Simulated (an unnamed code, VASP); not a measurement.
# Cross-check of InSb between VASP and the unnamed code, part 2 of 2

Wanted: the spread between two codes on one cell, functional and k mesh.

VASP 6.6.1 and the unnamed code.

So far: The starting structure; VASP: single point, PBE with D3(BJ).

### 3. The unnamed code: single point, PBE with D3(BJ)

Level of this step: the unnamed code beside VASP: Kohn-Sham DFT, plane waves, PBE with D3(BJ) (unnamed code).

The unnamed code runs on its default PAW (the set named soft_2) files.

The same cell, functional, mesh and smearing now go to the unnamed code, which takes its cutoff from its data sets.

The input, input.yaml:

```yaml
crystal:
  lattice:
    - [9.1615582998, 0.0, 0.0]
    - [0.0, 6.4782, 0.0]
    - [0.0, 0.0, 24.3424791499]
  atoms:
    - { symbol: In, position: [0.25, 0.5, 0.31714107] }
    - { symbol: In, position: [0.75, 0.5, 0.31714107] }
    - { symbol: In, position: [0.5, 0.074777255, 0.4257205227] }
    - { symbol: In, position: [0.0, 0.074777255, 0.4257205227] }
    - { symbol: In, position: [0.75, 0.5002079395, 0.4833074381] }
    - { symbol: In, position: [0.25, 0.5002079395, 0.4833074381] }
    - { symbol: Sb, position: [0.5, 0.25, 0.31714107] }
    - { symbol: Sb, position: [0.0, 0.25, 0.31714107] }
    - { symbol: Sb, position: [0.75, 0.8189894926, 0.4022426923] }
    - { symbol: Sb, position: [0.25, 0.8189894926, 0.4022426923] }
    - { symbol: Sb, position: [0.0, 0.29664106, 0.5266508764] }
    - { symbol: Sb, position: [0.5, 0.29664106, 0.5266508764] }
hamiltonian:
  xc: pbe
  pseudopotentials: { kind: paw }
  dispersion: d3bj
kpoints:
  mp_grid: { grid: [2, 3, 1] }
scf:
  occupations: { method: gaussian, width: 0.05 }
  n_extra_bands: 7
efield:
  axis: 3
  dipole_correction: true
  ramp_width: 0.04
output:
  forces: true
  eigenvalues: true
  write_density: true
  write_potential: true
  elf: true
  volumetric_format: npy
```

Launch:

```console
$ dft run input.yaml --threads 4 --pin off --max-ram 9216MiB --backend cpu --events-out ev --progress --plain --runs-dir out
```

Numbers of over 12 decimals in the logs are rounded to 6 here.

Output:

```text
scf.n_extra_bands = 7 over 84 filled bands (N_el = 168.0): the run solves 91 bands
Engine: dft, x86_64-unknown-linux-gnu
Pseudopotentials: kind: paw
Pseudopotential: In, paw, valence charge 13, recommended cutoff 420 eV (normal), In.paw
Pseudopotential: Sb, paw, valence charge 15, recommended cutoff 420 eV (normal), Sb.paw
Functional definition: PBE
  parameter kappa = 0.804
  parameter beta = 0.066725
  exchange = pbe_x(kappa = kappa, mu = beta*pi^2/3)
  correlation = pbe_c(beta = beta)
Crystal: 12 atoms, lattice volume = 1444.736 Å³
Basis set: ecut = 420 eV, 28247 PW (Γ), exchange–correlation on 128×90×360 points (8 copies of the dense FFT grid, shifted against one another)
Bands: 91, of which v1, the nominal top of the filled ones, is band 84 counted from 1 (83 counted from 0)
Symmetry: 4 space group operations
Space group: Pm (ITA 6), of the structure as read, at distance tolerance 1.1e-4 Å
k-points: 4 of 6 (time reversal used)
Non-local potential: In, projectors of the file, l = 0: 2, l = 1: 2, l = 2: 2, l = 3: 2
Non-local potential: Sb, projectors of the file, l = 0: 2, l = 1: 2, l = 2: 2, l = 3: 2
PAW form: soft (Blöchl's): semilocal exchange-correlation on the pseudo side does not see the compensation charge
PAW one-centre angular grid: In, 590 points (default); XC on 64 Gauss nodes
PAW one-centre angular grid: Sb, 590 points (default); XC on 64 Gauss nodes
Initial density: superposition of atomic densities (neutral atoms: chi_scale 0, normalization atom), corrected by the library's trained network
Initial wavefunctions: pseudopotential atomic-orbital guess
Functional: x = pbe(κ = 0.804, μ = 0.219515), c = pbe(β = 0.066725)
SCF iter   1: F=—  HF=-72494.458745 eV  |F-HF|=—  |Δ(HF+E_count)|=         —  Δρ=1.34e-3  dr2=1.02e-1  ethr=1.77e-3  p=-0.086 e·Å  D=-1.08e-2 V/Å  ΔV_dip=0.26 eV  dr2_dipole=9.53e-4  V_vac-E_F(+/−)=4.44/4.18 eV  ⟨swp⟩=6.8  Hψ=1545  notcnv=0
efield: sawtooth ramp at fractional position 0.9019 (placed from the atoms, in the widest stretch of the axis that holds none; the zero of the levels goes with the place), width 0.0400; the density the first Hamiltonian is built on has a dipole p = -0.086 e·Å; the dipole correction subtracts the counter field D = -1.08e-2 V/Å, which shifts the + side's vacuum level by +0.26 eV against the − side's; the planar-averaged density in the ramp window peaks in size at 5.1e-7 e/Å³
preconditioner: auto → LDOS  [insulator: Δε(μ)=0.150 eV  Ē_g=11.345 eV  σ=0.050 eV  W_gap=0.96  n_scr=160 (ndim 8)  ℏωp=10.2 eV  f_vac=0.665  D(μ)=1.11/eV (n_scr^D=2)  ε∞_Penn≈1.8  β→1.0]
SCF iter   2: F=—  HF=-72494.469259 eV  |F-HF|=—  |Δ(HF+E_count)|=   1.05e-2  Δρ=1.40e-3  dr2=1.25e-1  ethr=6.08e-5  p=-0.041 e·Å  D=-5.15e-3 V/Å  ΔV_dip=0.13 eV  dr2_dipole=2.76e-3  V_vac-E_F(+/−)=4.42/4.30 eV  ⟨swp⟩=3.0  Hψ=785  notcnv=0  defer=8
SCF iter   3: F=—  HF=-72494.442066 eV  |F-HF|=—  |Δ(HF+E_count)|=   2.72e-2  Δρ=3.91e-4  dr2=7.58e-3  ethr=6.08e-5  p=-0.057 e·Å  D=-7.19e-3 V/Å  ΔV_dip=0.17 eV  dr2_dipole=1.76e-4  V_vac-E_F(+/−)=4.36/4.19 eV  ⟨swp⟩=3.0  Hψ=649  notcnv=0  defer=8
SCF iter   4: F=—  HF=-72494.441029 eV  |F-HF|=—  |Δ(HF+E_count)|=   1.04e-3  Δρ=1.60e-4  dr2=1.39e-3  ethr=4.51e-6  p=-0.068 e·Å  D=-8.49e-3 V/Å  ΔV_dip=0.21 eV  dr2_dipole=1.50e-4  V_vac-E_F(+/−)=4.41/4.20 eV  ⟨swp⟩=2.0  Hψ=636  notcnv=0  defer=8
SCF iter   5: F=—  HF=-72494.440775 eV  |F-HF|=—  |Δ(HF+E_count)|=   2.54e-4  Δρ=4.17e-5  dr2=5.12e-5  ethr=8.29e-7  p=-0.062 e·Å  D=-7.80e-3 V/Å  ΔV_dip=0.19 eV  dr2_dipole=3.53e-6  V_vac-E_F(+/−)=4.39/4.20 eV  ⟨swp⟩=2.0  Hψ=572  notcnv=0  defer=8
SCF iter   6: F=—  HF=-72494.440928 eV  |F-HF|=—  |Δ(HF+E_count)|=   1.52e-4  Δρ=1.31e-5  dr2=5.63e-6  ethr=3.05e-8  p=-0.063 e·Å  D=-7.93e-3 V/Å  ΔV_dip=0.19 eV  dr2_dipole=3.41e-7  V_vac-E_F(+/−)=4.39/4.20 eV  ⟨swp⟩=2.0  Hψ=700  notcnv=0  defer=8
SCF iter   7: F=—  HF=-72494.440930 eV  |F-HF|=—  |Δ(HF+E_count)|=   2.92e-6  Δρ=4.38e-6  dr2=5.22e-7  ethr=3.35e-9  p=-0.063 e·Å  D=-7.89e-3 V/Å  ΔV_dip=0.19 eV  dr2_dipole=4.72e-8  V_vac-E_F(+/−)=4.39/4.20 eV  ⟨swp⟩=2.0  Hψ=573  notcnv=0  defer=8
SCF iter   8: F=-72494.440931 eV  HF=-72494.440931 eV  |F-HF|=8.37e-8  |Δ(HF+E_count)|=   5.58e-7  Δρ=1.69e-6  dr2=6.32e-8  ethr=5.95e-11  p=-0.063 e·Å  D=-7.90e-3 V/Å  ΔV_dip=0.19 eV  dr2_dipole=1.92e-9  V_vac-E_F(+/−)=4.39/4.20 eV  ⟨swp⟩=18.0  Hψ=3281  notcnv=0
SCF 1 converged in 8 iterations: F = -72494.440931 eV  dr2 = 6.32e-8
  greatest PAW one-centre occupation: 0.996 electrons in one spin orbital (limit 2), on the Sb atom at site 7 (counted from 0), in its partial waves of l = 2
WARN: The output density's exchange-correlation potential varies sharply where the density is thin. Do not read a vacuum level from v_tot or v_xc, or from such a field of the output density. On a cell that repeats whose density bears no net charge and no dipole along the vacuum's axis use v_es (v_loc + v_h of the components); under efield.dipole_correction with no amplitude use v_es + v_field, which holds any externa [...]
SCF converged after 8 iterations
Free energy (F): -72494.440931 eV
Harris-Foulkes:  -72494.440931 eV  (|F-HF|=8.37e-8)
Internal energy: -72494.438226 eV  (E = F + TS)
E sigma→0 (E₀):  -72494.439578 eV
Entropy (-TS):   -0.002705 eV (-0.225 meV/atom)
Fermi energy:    -0.976364 eV
Dipole field:    D = -0.007925 V/Å  (p = -0.063275 e·Å, saw-weighted, corrected)
Work function:   Φ+ = 4.3888 eV   Φ− = 4.1959 eV
Levels:          The Fermi level and band energies are counted from a zero that moves with the ramp; work functions are not
--- Per-component energies (eV) ---
  E_band       = -2948.759621
  E_kinetic    = 2689.166061
  E_local      = -111078.336989  (includes V_loc(G=0)·N_el)
  E_nonlocal   = 4373.945659
  E_hartree    = 53506.441947
  E_xc         = -2116.854692
  E_vxc        = -1164.674015  (∫ρ·V_xc dr)
  E_paw        = -52377.426045  (= ΣΔE_a)
  E_vpaw       = -4781.407531  (= ΣTr[D̂ρ^β])
  E_aug_tail   = 0.000145  (compensation charges beyond the density's cutoff)
  E_efield     = 0.000251  (sawtooth field / dipole correction)
  E_vefield    = -0.311461  (∫n·V_field dr)
  E_ewald      = 32511.118914
  E_disp       = -2.493477  (pairwise vdW)
  E_smearing   = -0.002705  (= −TS)
  E_closure    = -0.000000  (closes the sum)
  Σ components = -72494.440931   (vs F -72494.440931, Δ=0.00e0)
--- Forces (eV/Å), atoms counted from 1 ---
  atom   1  In     0.00000000    -0.01091699     0.69735782
  atom   2  In     0.00000000    -0.01091699     0.69735782
  atom   3  In     0.00000000     0.01912347    -0.01500023
  atom   4  In     0.00000000     0.01912347    -0.01500023
  atom   5  In    -0.00000000    -0.01286920    -0.00184579
  atom   6  In    -0.00000000    -0.01286920    -0.00184579
  atom   7  Sb    -0.00000000    -0.00848991    -0.65111597
  atom   8  Sb     0.00000000    -0.00848991    -0.65111597
  atom   9  Sb     0.00000000    -0.00655116     0.00432982
  atom  10  Sb     0.00000000    -0.00655116     0.00432982
  atom  11  Sb     0.00000000     0.01969236    -0.03367571
  atom  12  Sb    -0.00000000     0.01969236    -0.03367571
  max |Σ_I F_I| component: 9.99e-5 eV/Å
--- Band table (eV) ---
  k-point 0: bands = [... 80 lower, -1.9098, -1.8137, -1.5855, -1.0336, -0.7840, -0.5222, -0.1593, 0.2112, ... 3 higher]
  k-point 1: bands = [... 80 lower, -1.7860, -1.7274, -1.5965, -1.5508, -0.9079, -0.4543, 0.1924, 0.4992, ... 3 higher]
  k-point 2: bands = [... 80 lower, -1.9293, -1.9293, -1.7157, -1.7157, -0.3362, -0.3362, 0.5674, 0.5674, ... 3 higher]
  k-point 3: bands = [... 80 lower, -2.0112, -2.0112, -1.5989, -1.5989, -0.2385, -0.2385, 0.5313, 0.5313, ... 3 higher]
```

Run time: 16 s. Hardware: 4 threads of AMD EPYC 7R43, shared host; peak memory 2.4 GiB; 51 s of CPU time.

Reading the cycles: dr2 is the Hartree energy of the density residual (eV), the measure of convergence; HF is the Harris–Foulkes estimate of the energy, which meets the free energy F at convergence.

### 4. Differences

Known differences besides the PAW data sets themselves: the data sets hold 168 valence electrons in the unnamed code (default PAW (the set named soft_2) files) and 48 in VASP; the cutoff is 420 eV in the unnamed code and 400 eV in VASP (PREC = Normal, projectors in real space); VASP leaves aspherical gradient terms in its spheres out (LASPH is not set), the unnamed code keeps them. Total energies have different zeros and are not compared.

Compared:

```
              quantity  unnamed  VASP  difference
gap on the k mesh (eV)   0.126  0.133      -0.007
```

Forces on 10 of the 12 atoms, picked by the larger force of the two programs (eV/Å; atoms numbered as in POSCAR):

```
atom        unnamed x, y, z           VASP x, y, z
 In1   0.000, -0.011, 0.697    0.000, 0.008, 0.699
 In2   0.000, -0.011, 0.697    0.000, 0.008, 0.699
 In3   0.000, 0.019, -0.015   0.000, 0.029, -0.005
 In4   0.000, 0.019, -0.015   0.000, 0.029, -0.005
 Sb7  0.000, -0.008, -0.651  0.000, -0.029, -0.687
 Sb8  0.000, -0.008, -0.651  0.000, -0.029, -0.687
 Sb9   0.000, -0.007, 0.004  0.000, -0.007, -0.021
Sb10   0.000, -0.007, 0.004  0.000, -0.007, -0.021
Sb11   0.000, 0.020, -0.034    0.000, 0.012, 0.018
Sb12   0.000, 0.020, -0.034    0.000, 0.012, 0.018
```

The forces differ by 18 meV/Å r.m.s., which is 7.6 % of the r.m.s. force of 0.23 eV/Å (both taken over all components).

### 5. Further runs

The difference is large enough to ask for its cause, so further runs change the set-up of one program at a time, as the table lists.

```
                                        run  r.m.s. force difference (% of the r.m.s. force)
                                   as above                                              7.6
   unnamed's larger PAW set (cutoff 620 eV)                                              7.4
norm-conserving potentials (cutoff 1088 eV)                                              6.7
```

### 6. Summary of results

| Quantity | Value |
| --- | --- |
| r.m.s. force difference (single point, PBE with D3(BJ)) | 7.6 % of the r.m.s. force |

The r.m.s. force difference is 7.6 % of the r.m.s. force (single point, PBE with D3(BJ)), beyond the 3 % picked in this series as the mark of a large difference. For single point, PBE with D3(BJ): no further run halves the r.m.s. force difference; only the unnamed code's side was varied, and the unnamed code's runs with other potentials lie closer to each other than to VASP, which for this quantity points to VASP's side; this was not tested here. How closely two codes agree says nothing of how well the functional describes the real material.

[Lines on the potential files, build, host, timing and source positions are cut from VASP's logs without a mark.]

[Logs are printed without paths, hosts, clocks, repeated set-up lines and the standing remarks that a program may print on its own settings, such as how far it seeks lower states.]

[Hosts, paths, dates, database ids (printed as entryN), source tags and the programs' standing remarks are cut or masked in the printed files.]
